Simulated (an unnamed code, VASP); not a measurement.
# ZnH2S2 in two plane-wave programs

Aim: how closely do two programs agree when they are given the same cell, functional and k mesh? The two relaxations start from unlike cells of this crystal (the structure described is the unnamed code's start), so only their ends are compared.

Main program and level: unnamed code; plane waves, with VASP 6.6.1 beside it; PBE.

The structure was built from a prototype and need not be the compound's stable phase.

**1. Starting point**

The structure is trigonal, space group P-3m1 (No. 164). The conventional cell has a = 4.040 Å, b = 4.040 Å, c = 5.335 Å, α = 90.00°, β = 90.00°, γ = 120.00°. Zn has 6 S at 2.66 Å nearest. Nearest to S lie 1 H at 1.11 Å and 3 Zn at 2.66 Å. Nearest to H lie 1 S at 1.11 Å. As first built, before any earlier steps moved the atoms or strained the cell (in the runner's words): all Cd replaced by Zn and O replaced by S in the P-3m1 structure of CdH2O2. Farther neighbours and most contacts between anions are not listed.

Coordinates:

```cif
data_structure
_symmetry_space_group_name_H-M 'P 1'
_symmetry_Int_Tables_number 1
_cell_length_a 4.0397
_cell_length_b 4.0397
_cell_length_c 5.3353
_cell_angle_alpha 90.000
_cell_angle_beta 90.000
_cell_angle_gamma 120.000
_cell_volume 75.40
loop_
_atom_site_label
_atom_site_type_symbol
_atom_site_fract_x
_atom_site_fract_y
_atom_site_fract_z
_atom_site_occupancy
Zn1 Zn 0.00000 0.00000 0.00000 1
S2 S 0.33333 0.66667 0.24063 1
S3 S 0.66667 0.33333 0.75937 1
H4 H 0.33333 0.66667 0.44904 1
H5 H 0.66667 0.33333 0.55096 1
```

**2. VASP: relaxation of cell and atoms, PBE**

The relaxed volume is the usual yardstick between codes: in a stiff, nearly cubic crystal its relative difference is about their pressure difference at one cell divided by the bulk modulus.

Lines of VASP's logs that name or quote its potential files are left out.

File INCAR:

```
SYSTEM = ZnH2S2
PREC = Accurate
ENCUT = 500
EDIFF = 1E-07
NELM = 120
ISMEAR = -1
SIGMA = 0.05
LREAL = .FALSE.
ALGO = Normal
GGA = PE
NBANDS = 19
LORBIT = 11
LWAVE = .FALSE.
LCHARG = .FALSE.
ISIF = 3
IBRION = 2
NSW = 80
EDIFFG = -0.005
LASPH = .TRUE.
GGA_COMPAT = .FALSE.
NELMIN = 4
EFERMI = MIDGAP
KPAR = 2
```

File POSCAR:

```
ZnH2S2
1.0
    3.9023889834     -0.0000000208      0.0000000000
   -1.9511940267      3.3795678852      0.0000000000
    0.0000000000      0.0000000000      6.1159695575
Zn S H
1 2 2
Direct
    0.0000000000      0.0000000000      0.0000000000
    0.3333333333      0.6666666667      0.1961941430
    0.6666666667      0.3333333333      0.8038058570
    0.3333333333      0.6666666667      0.4176219692
    0.6666666667      0.3333333333      0.5823780308
```

File KPOINTS:

```
Automatic mesh
0
Gamma
6 6 4
0 0 0
```

The projector-augmented-wave data sets are Zn, S and H (PBE family, release 64).

On the command line:

```console
$ mpirun -np 2 vasp_std
```

Numbers of over 12 decimals in the logs are rounded to 6 here.

The program printed:

```text
[banner, memory and clock lines left out]
running    2 mpi-ranks, on    1 nodes
 distrk:  each k-point on    1 cores,    2 groups
 distr:  one band on    1 cores,    1 groups

 POSCAR found type information on POSCAR ZnS H
 POSCAR found :  3 types and       5 ions
 LDA part: xc-table for (Slater+PW92), standard interpolation
 POSCAR, INCAR and KPOINTS ok, starting setup
 FFT: planning ... GRIDC
 FFT: planning ... GRID_SOFT
 FFT: planning ... GRID
 WAVECAR not read
 entering main loop
       N       E                     dE             d eps       ncg     rms          rms(c)
DAV:   1     0.156847703219E+03    0.15685E+03   -0.11841E+04   912   0.135E+03
DAV:   2    -0.233851559323E+01   -0.15919E+03   -0.15214E+03  1013   0.287E+02
DAV:   3    -0.179042964365E+02   -0.15566E+02   -0.15460E+02  1081   0.918E+01
DAV:   4    -0.182192521321E+02   -0.31496E+00   -0.31460E+00  1143   0.134E+01
DAV:   5    -0.182243035567E+02   -0.50514E-02   -0.50509E-02  1125   0.169E+00    0.123E+01
DAV:   6    -0.174949590048E+02    0.72934E+00   -0.14916E+00  1300   0.329E+01    0.803E+00
DAV:   7    -0.174128226111E+02    0.82136E-01   -0.96259E-01   990   0.634E+00    0.268E+00
DAV:   8    -0.174057150700E+02    0.71075E-02   -0.43524E-02  1063   0.175E+00    0.789E-01
DAV:   9    -0.174050221713E+02    0.69290E-03   -0.12025E-02  1069   0.136E+00    0.248E-01
DAV:  10    -0.174050898038E+02   -0.67632E-04   -0.84331E-04  1197   0.693E-01    0.110E-01
DAV:  11    -0.174052995826E+02   -0.20978E-03   -0.43720E-04   960   0.209E-01    0.221E-02
DAV:  12    -0.174053006293E+02   -0.10467E-05   -0.27479E-05  1217   0.432E-02    0.201E-02
DAV:  13    -0.174053076386E+02   -0.70093E-05   -0.11178E-05   957   0.389E-02    0.306E-03
DAV:  14    -0.174053078312E+02   -0.19266E-06   -0.56431E-07  1159   0.949E-03    0.159E-03
DAV:  15    -0.174053080317E+02   -0.20050E-06   -0.23767E-07   815   0.406E-03    0.791E-04
DAV:  16    -0.174053080624E+02   -0.30655E-07   -0.49863E-08   858   0.212E-03
   1 F= -.17405308E+02 E0= -.17405308E+02  d E =-.174053E+02
[... from here on, the cycles between the ionic steps are left out ...]
   2 F= -.17405338E+02 E0= -.17405338E+02  d E =-.295570E-04
   3 F= -.17405340E+02 E0= -.17405340E+02  d E =-.320386E-04
   4 F= -.17405355E+02 E0= -.17405355E+02  d E =-.152060E-04
   9 F= -.17405674E+02 E0= -.17405674E+02  d E =-.308787E-03
  10 F= -.17405735E+02 E0= -.17405735E+02  d E =-.369587E-03
  11 F= -.17405808E+02 E0= -.17405808E+02  d E =-.726075E-04
  12 F= -.17405864E+02 E0= -.17405864E+02  d E =-.128606E-03
  13 F= -.17405949E+02 E0= -.17405949E+02  d E =-.855654E-04
  14 F= -.17405965E+02 E0= -.17405965E+02  d E =-.101529E-03
  15 F= -.17406004E+02 E0= -.17406004E+02  d E =-.386332E-04
  16 F= -.17406007E+02 E0= -.17406007E+02  d E =-.420280E-04
  17 F= -.17406008E+02 E0= -.17406008E+02  d E =-.421947E-04
 curvature:  -3.94 expect dE=-0.140E-03 dE for cont linesearch -0.140E-06
 trial: gam=-0.04370 g(F)=  0.158E-04 g(S)=  0.198E-04 ort =-0.550E-05 (trialstep = 0.608E+00)
 search vector abs. value=  0.376E-04
 bond charge predicted
       N       E                     dE             d eps       ncg     rms          rms(c)
DAV:   1    -0.174060556001E+02   -0.47932E-04   -0.93865E-04  1152   0.436E-01    0.421E-02
DAV:   2    -0.174060278939E+02    0.27706E-04   -0.13702E-04  1209   0.264E-01    0.195E-02
DAV:   3    -0.174060238176E+02    0.40763E-05   -0.11286E-05   941   0.217E-02    0.105E-02
DAV:   4    -0.174060221951E+02    0.16225E-05   -0.11774E-06  1188   0.120E-02    0.348E-03
DAV:   5    -0.174060219966E+02    0.19846E-06   -0.20733E-07   675   0.447E-03    0.236E-03
DAV:   6    -0.174060218268E+02    0.16987E-06   -0.92828E-08   474   0.272E-03    0.726E-04
DAV:   7    -0.174060218241E+02    0.26334E-08   -0.17788E-08   465   0.170E-03
  18 F= -.17406022E+02 E0= -.17406022E+02  d E =-.142326E-04
 trial-energy change:   -0.000014  1 .order   -0.000014   -0.000022   -0.000007
 step:   0.9047(harm=  0.9047)  dis= 0.00064  next Energy=   -17.406024 (dE=-0.162E-04)
 reached required accuracy - stopping structural energy minimisation
```

OUTCAR, selected parts (step 2):

```text
ion  position               nearest neighbor table
   1  0.000  0.000  0.000-   2 2.55   3 2.55   2 2.55   3 2.55   3 2.55   2 2.55
   2  0.333  0.667  0.196-   4 1.35   1 2.55   1 2.55   1 2.55
   3  0.667  0.333  0.804-   5 1.35   1 2.55   1 2.55   1 2.55
   4  0.333  0.667  0.418-   2 1.35
   5  0.667  0.333  0.582-   3 1.35

  LATTYP: Found a hexagonal cell.
 ALAT       =     3.9023889834
 C/A-ratio  =     1.5672372958

 Subroutine GETGRP returns: Found 12 space group operations
 (whereof 12 operations were pure point group operations)

The static configuration has the point symmetry D_3d.

 Found     24 irreducible k-points:

   k-points           NKPTS =     24   k-points in BZ     NKDIM =     24   number of bands    NBANDS=     19

   dimension x,y,z NGX =    28 NGY =   28 NGZ =   48
   dimension x,y,z NGXF=    56 NGYF=   56 NGZF=   96

   ENCUT  =  500.0 eV  36.75 Ry    6.06 a.u.   7.11  7.11 11.15*2*pi/ulx,y,z

   NELECT =      26.0000    total number of electrons

 k-points in reciprocal lattice and weights: Automatic mesh
   0.00000000  0.00000000  0.00000000       0.007
   0.16666667  0.00000000  0.00000000       0.042
   0.33333333  0.00000000  0.00000000       0.042
   0.50000000 -0.00000000  0.00000000       0.021
   0.16666667  0.16666667  0.00000000       0.042
   0.33333333  0.16666667  0.00000000       0.083
   0.33333333  0.33333333  0.00000000       0.014
   0.00000000  0.00000000  0.25000000       0.014
   0.16666667  0.00000000  0.25000000       0.042
[...]
0.33333333  0.16666667  0.50000000       0.083
   0.33333333  0.33333333  0.50000000       0.014

 average (electrostatic) potential at core
       1 -37.2525       2 -89.7122       3 -89.7122       4 -36.8614       5 -36.8614

 E-fermi :   2.1794

 k-point     1 :       0.0000    0.0000    0.0000
  band No.  band energies     occupation
    ...
      9      -2.4599      2.00000
     10       0.4956      2.00000
     11       0.4956      2.00000
     12       0.6207      2.00000
     13       0.6207      2.00000
     14       3.3120      0.00000
     15       4.4479      0.00000
     16       6.5576      0.00000
     17       7.7280      0.00000
     18       7.7280      0.00000
    ...

 k-point     2 :       0.1667    0.0000    0.0000
  band No.  band energies     occupation
    ...
      9      -2.4677      2.00000
     10      -0.9568      2.00000
     11      -0.1758      2.00000
     12       0.1102      2.00000
     13       0.9668      2.00000
     14       4.3881      0.00000
     15       5.2099      0.00000
     16       5.9634      0.00000
     17       8.0489      0.00000
     18       8.2189      0.00000
    ...

 k-point     3 :       0.3333    0.0000    0.0000
  band No.  band energies     occupation
    ...
      9      -3.0093      2.00000
     10      -2.0801      2.00000
     11      -0.9543      2.00000
     12      -0.8654      2.00000
     13       1.0468      2.00000
     14       4.4149      0.00000
     15       5.5495      0.00000
     16       6.9309      0.00000
     17       7.7721      0.00000
     18       8.1369      0.00000
    ...

  Total        0.0156492      0.0156492      0.0215963      0.0000000      0.0000000      0.0000000
  in kB        0.3061870      0.3061870      0.4225473      0.0000000      0.0000000      0.0000000
  external PRESSURE =       0.3449738 kB  Pullay stress =       0.0000000 kB

  energy-cutoff  :      500.00
  volume of cell :       81.89
      direct lattice vectors                 reciprocal lattice vectors
     3.900615153 -0.000000021  0.000000000     0.256369820  0.148015154 -0.000000000
    -1.950307112  3.378031704  0.000000000     0.000000002  0.296030378 -0.000000000
     0.000000000  0.000000000  6.214669911    -0.000000000 -0.000000000  0.160909592

 POSITION                                       TOTAL-FORCE (eV/Angst)
 -----------------------------------------------------------------------------------
     -0.00000      0.00000      0.00000         0.000000     -0.000000      0.000000
      0.00000      2.25202      1.20033        -0.000000      0.000000      0.000002
      1.95031      1.12601      5.01434         0.000000     -0.000000     -0.000002
      0.00000      2.25202      2.55388         0.000000      0.000000      0.003643
      1.95031      1.12601      3.66079        -0.000000     -0.000000     -0.003643
 -----------------------------------------------------------------------------------
    total drift:                               -0.000000      0.000000     -0.000000

  FREE ENERGIE OF THE ION-ELECTRON SYSTEM (eV)
  ---------------------------------------------------
  free  energy   TOTEN  =       -17.4060218241 eV

  energy  without entropy=      -17.4060218241  energy(sigma->0) =      -17.40602182

 reached required accuracy - stopping structural energy minimisation

 total charge
# of ion       s       p       d       tot
------------------------------------------
    1        0.437   0.360   9.813  10.610
    2        1.330   2.429   0.000   3.759
    3        1.330   2.429   0.000   3.759
    4        0.553   0.037   0.000   0.590
    5        0.553   0.037   0.000   0.590
--------------------------------------------------
tot          4.202   5.291   9.813  19.306

[... 3 further parts left out ...]
```

The run keeps the 12 symmetry operations of its start, so it cannot find a distortion of lower symmetry.

**3. The unnamed code: relaxation of cell and atoms, PBE**

The unnamed code runs on its default PAW (the set named soft_2) files.

Its own start cell and the same functional, mesh and smearing now go to the unnamed code, which takes its cutoff from its data sets.

File input.yaml:

```yaml
crystal:
  lattice:
    - [4.03973457, 0.0, 0.0]
    - [-2.01986729, 3.49851276, 0.0]
    - [0.0, 0.0, 5.3353052]
  atoms:
    - { symbol: Zn, position: [0.0, 0.0, 0.0] }
    - { symbol: S, position: [0.33333333, 0.66666667, 0.240628] }
    - { symbol: S, position: [0.66666667, 0.33333333, 0.759372] }
    - { symbol: H, position: [0.33333333, 0.66666667, 0.44903928] }
    - { symbol: H, position: [0.66666667, 0.33333333, 0.55096072] }
kpoints:
  mp_grid: { grid: [6, 6, 4] }
scf:
  occupations: { method: fermi_dirac, width: 0.05 }
hamiltonian:
  xc: pbe
output:
  forces: true
  stress: true
relax:
  f_tol: 0.02
  max_steps: 50
  cell: {}
```

On the command line:

```console
$ dft run input.yaml --threads 1 --pin off --max-ram 4096MiB --backend cpu --events-out ev --progress --plain --runs-dir out
```

The program printed:

```text
Engine: dft, x86_64-unknown-linux-gnu
Pseudopotentials: kind: paw
Pseudopotential: Zn, paw, valence charge 12, recommended cutoff 420 eV (normal), Zn.paw
Pseudopotential: S, paw, valence charge 6, recommended cutoff 420 eV (normal), S.paw
Pseudopotential: H, paw, valence charge 1, recommended cutoff 420 eV (normal), H.paw
Functional definition: PBE
  parameter kappa = 0.804
  parameter beta = 0.066725
  exchange = pbe_x(kappa = kappa, mu = beta*pi^2/3)
  correlation = pbe_c(beta = beta)
Crystal: 5 atoms, lattice volume = 75.404 Å³
Basis set: ecut = 420 eV, 1457 PW (Γ), exchange–correlation on 60×60×72 points (8 copies of the dense FFT grid, shifted against one another)
Bands: 18, of which v1, the nominal top of the filled ones, is band 13 counted from 1 (12 counted from 0)
Symmetry: 12 space group operations
Space group: P-3m1 (ITA 164), of the structure as read, at distance tolerance 4.2e-5 Å
k-points: 24 of 144
Non-local potential: Zn, projectors of the file, l = 0: 2, l = 1: 2, l = 2: 3, l = 3: 1
Non-local potential: S, projectors of the file, l = 0: 2, l = 1: 2, l = 2: 2
Non-local potential: H, projectors of the file, l = 0: 2, l = 1: 1
PAW form: soft (Blöchl's): semilocal exchange-correlation on the pseudo side does not see the compensation charge
PAW one-centre angular grid: Zn, 590 points (default); XC on 64 Gauss nodes
PAW one-centre angular grid: S, 110 points (default); XC on 64 Gauss nodes
PAW one-centre angular grid: H, 110 points (default); XC on 64 Gauss nodes
Initial density: superposition of atomic densities (neutral atoms: chi_scale 0, normalization atom), corrected by the library's trained network
Initial wavefunctions: pseudopotential atomic-orbital guess
Functional: x = pbe(κ = 0.804, μ = 0.219515), c = pbe(β = 0.066725)
SCF iter   1: F=—  HF=-5153.680598 eV  |F-HF|=—  |Δ(HF+E_count)|=         —  Δρ=2.71e-3  dr2=3.92e-3  ethr=1.77e-3  ⟨swp⟩=5.8  Hψ=2437  notcnv=0
preconditioner: auto → Resta (q_TF=auto, 2.285 Å⁻¹)  ε∞=4.6  [insulator: Δε(μ)=2.131 eV  Ē_g=11.482 eV  σ=0.050 eV  W_gap=1.00  n_scr=20 (ndim 8)  ℏωp=21.8 eV  f_vac=0.026  D(μ)=0.00/eV (n_scr^D=0)  ε∞_Penn≈4.6]
SCF iter   2: F=—  HF=-5153.675437 eV  |F-HF|=—  |Δ(HF+E_count)|=   5.16e-3  Δρ=1.11e-3  dr2=5.47e-4  ethr=1.51e-5  ⟨swp⟩=2.2  Hψ=952  notcnv=0  defer=3
SCF iter   3: F=—  HF=-5153.674827 eV  |F-HF|=—  |Δ(HF+E_count)|=   6.10e-4  Δρ=6.18e-4  dr2=2.10e-4  ethr=2.10e-6  ⟨swp⟩=2.0  Hψ=677  notcnv=0  defer=3
SCF iter   4: F=—  HF=-5153.674893 eV  |F-HF|=—  |Δ(HF+E_count)|=   6.64e-5  Δρ=1.68e-4  dr2=1.93e-5  ethr=8.08e-7  ⟨swp⟩=2.2  Hψ=621  notcnv=0  defer=4
SCF iter   5: F=—  HF=-5153.674875 eV  |F-HF|=—  |Δ(HF+E_count)|=   1.82e-5  Δρ=5.75e-5  dr2=2.47e-6  ethr=7.44e-8  ⟨swp⟩=2.0  Hψ=650  notcnv=0  defer=4
SCF iter   6: F=—  HF=-5153.674881 eV  |F-HF|=—  |Δ(HF+E_count)|=   5.88e-6  Δρ=1.19e-5  dr2=1.36e-7  ethr=9.51e-9  ⟨swp⟩=2.1  Hψ=710  notcnv=0  defer=4
SCF iter   7: F=-5153.674881 eV  HF=-5153.674881 eV  |F-HF|=3.24e-8  |Δ(HF+E_count)|=   2.49e-7  Δρ=4.79e-6  dr2=1.88e-8  ethr=3.85e-10  ⟨swp⟩=4.8  Hψ=1468  notcnv=0
SCF 1 converged in 7 iterations: F = -5153.674881 eV  dr2 = 1.88e-8
  greatest PAW one-centre occupation: 0.989 electrons in one spin orbital (limit 2), on the Zn atom at site 0 (counted from 0), in its partial waves of l = 2
relax step   1: F+E_penalty+E_count = -5153.67488084 eV  Δ(F+E_penalty+E_count) = +0.000e0 eV  max|allowed force component| = 1.243e1 eV/Å  Δτ_max = 0.0000 Å  P = +14.871 GPa  Ω = 75.404 Å³  (7 SCF iters, dr2 threshold 1.00e-7 eV, accepted)
[...]
relax step  10: F+E_penalty+E_count = -5156.17508403 eV  Δ(F+E_penalty+E_count) = -7.831e-5 eV  max|allowed force component| = 1.564e-2 eV/Å  Δτ_max = 0.0303 Å  P = +0.067 GPa  Ω = 82.482 Å³  energy of the carried Pulay correction = -7.922e-4 eV  (7 SCF iters, dr2 threshold 1.36e-8 eV, accepted)
[...]
relax step  11: F+E_penalty+E_count = -5156.17498910 eV  Δ(F+E_penalty+E_count) = +9.493e-5 eV  max|allowed force component| = 1.759e-3 eV/Å  Δτ_max = 0.0047 Å  P = +0.001 GPa  Ω = 82.740 Å³  energy of the carried Pulay correction = -9.309e-4 eV  (6 SCF iters, dr2 threshold 3.66e-8 eV, accepted)
[...]
relax step  12: F+E_penalty+E_count = -5156.17493364 eV  Δ(F+E_penalty+E_count) = +5.546e-5 eV  max|allowed force component| = 4.528e-4 eV/Å  Δτ_max = 0.0031 Å  P = +0.001 GPa  Ω = 82.854 Å³  energy of the carried Pulay correction = -9.909e-4 eV  (7 SCF iters, accepted)
[...]
relax step  13: F+E_penalty+E_count = -5156.17599474 eV  Δ(F+E_penalty+E_count) = -1.061e-3 eV  max|allowed force component| = 3.559e-4 eV/Å  Δτ_max = 0.0000 Å  P = -0.002 GPa  Ω = 82.854 Å³  stress off target by 5.58e-3 GPa  SCF on the basis re-selected at this cell (its energy is not comparable with the rows above)  (7 SCF iters)
basis re-selected at this cell: Δ(F+E_penalty+E_count) = -1.061e-3 eV, ΔP = -0.002 GPa vs the last step (what re-selecting the basis moved, of the pressure what is left beyond the Pulay correction that the steps carried, after the strain that the cell walked since its last selection, with what the two solves' SCF thresholds leave and, on support functions, any second-order correction that the steps lacked; it is no m [...]
SCF converged after 7 iterations
Free energy (F): -5156.175995 eV
Harris-Foulkes:  -5156.175995 eV  (|F-HF|=7.28e-12)
Internal energy: -5156.175995 eV  (E = F + TS)
E sigma→0 (E₀):  -5156.175995 eV
Fermi energy:    4.272593 eV
--- Per-component energies (eV) ---
  E_band       = -63.322286
  E_kinetic    = 370.302352
  E_local      = -2819.620120  (includes V_loc(G=0)·N_el)
  E_nonlocal   = 677.557640
  E_hartree    = 1185.031528
  E_xc         = -347.450365
  E_vxc        = -247.485531  (∫ρ·V_xc dr)
  E_paw        = -3033.097896  (= ΣΔE_a)
  E_vpaw       = -414.137102  (= ΣTr[D̂ρ^β])
  E_aug_tail   = -0.002654  (compensation charges beyond the density's cutoff)
  E_ewald      = -1188.896480
  E_smearing   = -0.000000  (= −TS)
  E_closure    = 0.000000  (closes the sum)
  Σ components = -5156.175995   (vs F -5156.175995, Δ=0.00e0)
--- Forces (eV/Å), atoms counted from 1 ---
  atom   1  Zn     0.00000000     0.00000000     0.00000000
  atom   2  S     -0.00000000    -0.00000000    -0.00035595
  atom   3  S      0.00000000     0.00000000     0.00035595
  atom   4  H      0.00000000    -0.00000000     0.00028862
  atom   5  H      0.00000000     0.00000000    -0.00028862
  max |Σ_I F_I| component: 1.85e-17 eV/Å
--- Stress (GPa, compression-positive) ---
       -0.005576      -0.000000       0.000000
       -0.000000      -0.005576      -0.000000
        0.000000      -0.000000       0.005353
  P = ⅓ Tr σ = -0.0019 GPa (-0.019 kbar)
--- Relaxed structure (11 steps of the walk, 11 accepted, 2 SCFs on fresh bases) ---
  F+E_penalty+E_count = -5156.17599474 eV   max|allowed force component| = 3.559e-4 eV/Å   (the final SCF, on the basis selected at the relaxed cell)
  cell:  # Å, volume = 82.8544 Å³
    - [3.902715, 2.7888386898106855e-9, -1.856558784005122e-17]
    - [-1.951358, 3.379850, 3.713117563414495e-17]
    - [-2.4519699445834225e-17, 4.246936508633111e-17, 6.281328]
  atoms:
    - { symbol: Zn, position: [0, 0, 5.202247027148311e-19] }
    - { symbol: S, position: [0.333333, 0.666667, 0.190923] }
    - { symbol: S, position: [0.666667, 0.333333, 0.809077] }
    - { symbol: H, position: [0.333333, 0.666667, 0.406914] }
    - { symbol: H, position: [0.666667, 0.333333, 0.593086] }
```

It took 40 s on 1 thread of Intel Xeon Platinum 8488C (Sapphire Rapids), shared host; peak memory 0.42 GiB.

**4. Side by side**

Known differences besides the potentials themselves: the cutoff is 420 eV in the unnamed code and 500 eV in VASP; the unnamed code adds a Pulay correction to the stress that steers its cell, VASP none. Total energies have different zeros and are not compared.

The two programs side by side:

| quantity | unnamed code | VASP | difference |
| --- | --- | --- | --- |
| volume (Å³) | 82.85 | 81.89 | +1.18 % |
| edge a after relaxation, in the typed setting (Å) | 3.903 | 3.901 | +0.05 % |
| edge c after relaxation, in the typed setting (Å) | 6.281 | 6.215 | +1.07 % |

**5. Summary of results**

```json
{
  "difference in volume (relaxation of cell and atoms, PBE)": "1.2 %"
}
```

In words: The difference in volume is 1.2 % (relaxation of cell and atoms, PBE), at about the 1.2 % picked in this series as the mark of a large difference, as far as the stopping tolerances let one tell. How closely two codes agree says nothing of how well the functional describes the real material.

[Lines on the potential files, build, host, timing and source positions are cut from VASP's logs without a mark.]

[Logs are printed without paths, hosts, clocks, repeated set-up lines and the standing remarks that a program may print on its own settings, such as how far it seeks lower states.]

[Hosts, paths, dates, database ids (printed as entryN), source tags and the programs' standing remarks are cut or masked in the printed files.]

[VASP runs that did not converge can be left out without a line of their own.]
